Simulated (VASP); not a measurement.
Input of a VASP 6.6.1 run:

Contents of POSCAR:

```
LiLa2VO6
1.0
    0.0000000000      3.8003942424      3.8003942424
    3.8003942424      0.0000000000      3.8003942424
    3.8003942424      3.8003942424      0.0000000000
  Li              La              V               O
     1     2     1     6
Direct
     0.5000000000000000    0.5000000000000000    0.5000000000000000
     0.2500000000000000    0.2500000000000000    0.2500000000000000
     0.7500000000000000    0.7500000000000000    0.7500000000000000
     0.0000000000000000    0.0000000000000000    0.0000000000000000
     0.7567539988731085    0.2432460011268915    0.2432460011268915
     0.2432460011268915    0.7567539988731085    0.7567539988731085
     0.2432460011268915    0.7567539988731085    0.2432460011268915
     0.7567539988731085    0.2432460011268915    0.7567539988731085
     0.2432460011268915    0.2432460011268915    0.7567539988731085
     0.7567539988731085    0.7567539988731085    0.2432460011268915
```

File INCAR.step1:

```
SYSTEM = LiLa2VO6
PREC = Accurate ; ENCUT = 600
EDIFF = 1E-8 ; ISMEAR = 0
SIGMA = 0.03 ; LREAL = .FALSE.
LASPH = .TRUE. ; NELM = 80
ALGO = Normal ; ISIF = 3
LWAVE = .FALSE. ; LCHARG = .FALSE.
GGA = PS ; KPAR = 2
IBRION = 2 ; NSW = 40
EDIFFG = -0.002
```

Contents of INCAR.step2:

```
SYSTEM = LiLa2VO6
PREC = Accurate ; ENCUT = 600
EDIFF = 1E-8 ; ISMEAR = 0
SIGMA = 0.03 ; LREAL = .FALSE.
LASPH = .TRUE. ; NELM = 80
ALGO = Normal ; ISIF = 2
LWAVE = .FALSE. ; LCHARG = .FALSE.
GGA = PS ; KPAR = 2
IBRION = 6 ; NFREE = 2
POTIM = 0.015 ; NSW = 1
```

The input KPOINTS:

```
Automatic mesh
0
G
  6 6 6
  0 0 0
```

Potentials or basis: VASP PAW PBE potentials, release 64 (Li_sv, La, V_sv, O).

Command:

```console
$ cat potpaw_PBE.64/Li_sv/POTCAR potpaw_PBE.64/La/POTCAR potpaw_PBE.64/V_sv/POTCAR potpaw_PBE.64/O/POTCAR > POTCAR
$ cp INCAR.step1 INCAR
$ mpirun -np 2 vasp_std > vasp.out
$ cp CONTCAR POSCAR
$ cp INCAR.step2 INCAR
$ mpirun -np 2 vasp_std > vasp.out
```

**Question.** What does it give for the highest phonon frequency at Γ, LO-TO splitting left out?

**Answer.** 782 cm⁻¹.

**Question.** What does it give for the most unstable mode?

**Answer.** 194i cm⁻¹.

Phonon frequencies in cm⁻¹ (negative: imaginary):
| q point | frequencies |
| --- | --- |
| (0.000, 0.000, 0.000) | -194 -194 -194 0 0 0 61 61 61 109 109 109 120 120 120 292 292 292 438 438 438 494 494 494 531 531 618 618 618 782 |

Caveat: some modes are imaginary; the run has no spin polarisation. The run has no spin-orbit coupling, so splittings on La are missing.

The PBEsol phonon run behind this took 18 min on 2 MPI ranks of Intel Xeon 6975P-C (Granite Rapids). The host was shared with other jobs, which can slow a run.
